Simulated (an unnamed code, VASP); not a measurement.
BaTaCuO5 in VASP and in the unnamed code

INCAR

```
SYSTEM = BaTaCuO5
PREC     = Accurate       ! precision mode
ENCUT    = 520            ! plane-wave cutoff, eV
EDIFF    = 1E-7           ! SCF threshold, eV
ISMEAR   = -1             ! smearing method
SIGMA    = 0.05           ! smearing width, eV
LREAL    = .False.        ! projectors in reciprocal space
LASPH    = .True.         ! aspherical terms in the spheres
NELM     = 100            ! most SCF steps
ALGO     = Normal         ! electronic algorithm
ISIF     = 2              ! what is computed and relaxed
LWAVE    = .False.        ! write WAVECAR
LCHARG   = .False.        ! write CHGCAR
GGA      = PE             ! functional
NBANDS   = 41             ! bands
```

The input KPOINTS:

```
Automatic mesh
0
Gamma
  7 7 3
  0 0 0
```

The input POSCAR:

```
BaTaCuO5
1.0
    3.8799683596      0.0000000000      0.0000000000
    0.0000000000      3.8799683596      0.0000000000
    0.0000000000      0.0000000000      9.3527595566
Ta Ba Cu O
1 1 1 5
Direct
    0.0000000000      0.0000000000      0.7083950000
    0.5000000000      0.5000000000      0.0293030000
    0.0000000000      0.0000000000      0.2753060000
    0.0000000000      0.0000000000      0.9122970000
    0.0000000000      0.5000000000      0.2356750000
    0.5000000000      0.0000000000      0.2356750000
    0.0000000000      0.5000000000      0.6636100000
    0.5000000000      0.0000000000      0.6636100000
```

File input.yaml:

```yaml
crystal:
  lattice:
    - [3.8799683596, 0.0, 0.0]
    - [0.0, 3.8799683596, 0.0]
    - [0.0, 0.0, 9.3527595566]
  atoms:
    - { symbol: Ta, position: [0.0, 0.0, 0.708395] }
    - { symbol: Ba, position: [0.5, 0.5, 0.029303] }
    - { symbol: Cu, position: [0.0, 0.0, 0.275306] }
    - { symbol: O, position: [0.0, 0.0, 0.912297] }
    - { symbol: O, position: [0.0, 0.5, 0.235675] }
    - { symbol: O, position: [0.5, 0.0, 0.235675] }
    - { symbol: O, position: [0.0, 0.5, 0.66361] }
    - { symbol: O, position: [0.5, 0.0, 0.66361] }
hamiltonian:
  xc: pbe
  pseudopotentials: { kind: paw }
kpoints:
  mp_grid: { grid: [7, 7, 3] }
scf:
  occupations: { method: fermi_dirac, width: 0.05 }
output:
  forces: true
  stress: true
  eigenvalues: true
```

Change from the starting cell: volume scaled by 1.06.

Alike in both runs: task single point; functional PBE; k mesh 7 × 7 × 3; occupations fermi-dirac, width 0.05 eV; no spin polarisation.

|  | VASP | unnamed code |
| --- | --- | --- |
| version | VASP 6.6.1 | unnamed code |
| potentials or method | VASP PAW PBE potentials, release 64 (Ta_pv, Ba_sv, Cu, O) | unnamed-code PAW |
| plane-wave cutoff (eV) | 520 | 420 |
| valence electrons in the cell | 62 | 72 |

VASP gave:

- gap on the k mesh at the Fermi level (eV): none
- pressure (GPa): -6.7
- largest component of the traceless stress (GPa): 1.54
- rms of the force components (eV/Å): 0.321

Q: Estimate the unnamed code's values.

A: gap on the k mesh at the Fermi level (eV): none; pressure (GPa): -7.6; largest component of the traceless stress (GPa): 1.67; rms of the force components (eV/Å): 0.361.

Atom by atom the forces differ by 0.050 eV/Å (rms over components). A gap of «none» marks a metal or a gap that the smearing closes. The two sets of potentials don't hold the same shells in valence.

Caveats: the run has no spin polarisation; semilocal functionals often make such compounds metallic where correlation or magnetic order opens a gap, which also shifts bond lengths; forces of over 1 eV/Å show positions far from the minimum, so gaps and moduli don't describe the material at rest; the pressure holds a Pulay correction of +0.4 GPa for the finite cutoff (unnamed code). The runs have no spin-orbit coupling, so splittings on Ba, Ta are missing.

How long it took:

|  | VASP | unnamed code |
| --- | --- | --- |
| wall time | not given | 4.3 s |
| run on | 1 core | 4 threads |
| processor | Intel Xeon Platinum 8488C (Sapphire Rapids) | Arm Neoverse V1 |
| launch command | `mpirun -np 1 vasp_std > vasp.out` | `dft run input.yaml --threads 4 --pin off --max-ram 10240MiB --backend cpu --events-out ev --progress --plain --runs-dir out` |

Each time is that of a single run on a host shared with other jobs, which can slow it. A run may also have computed things that aren't shown. The unnamed code was a development build. These times show the scale of the cost.
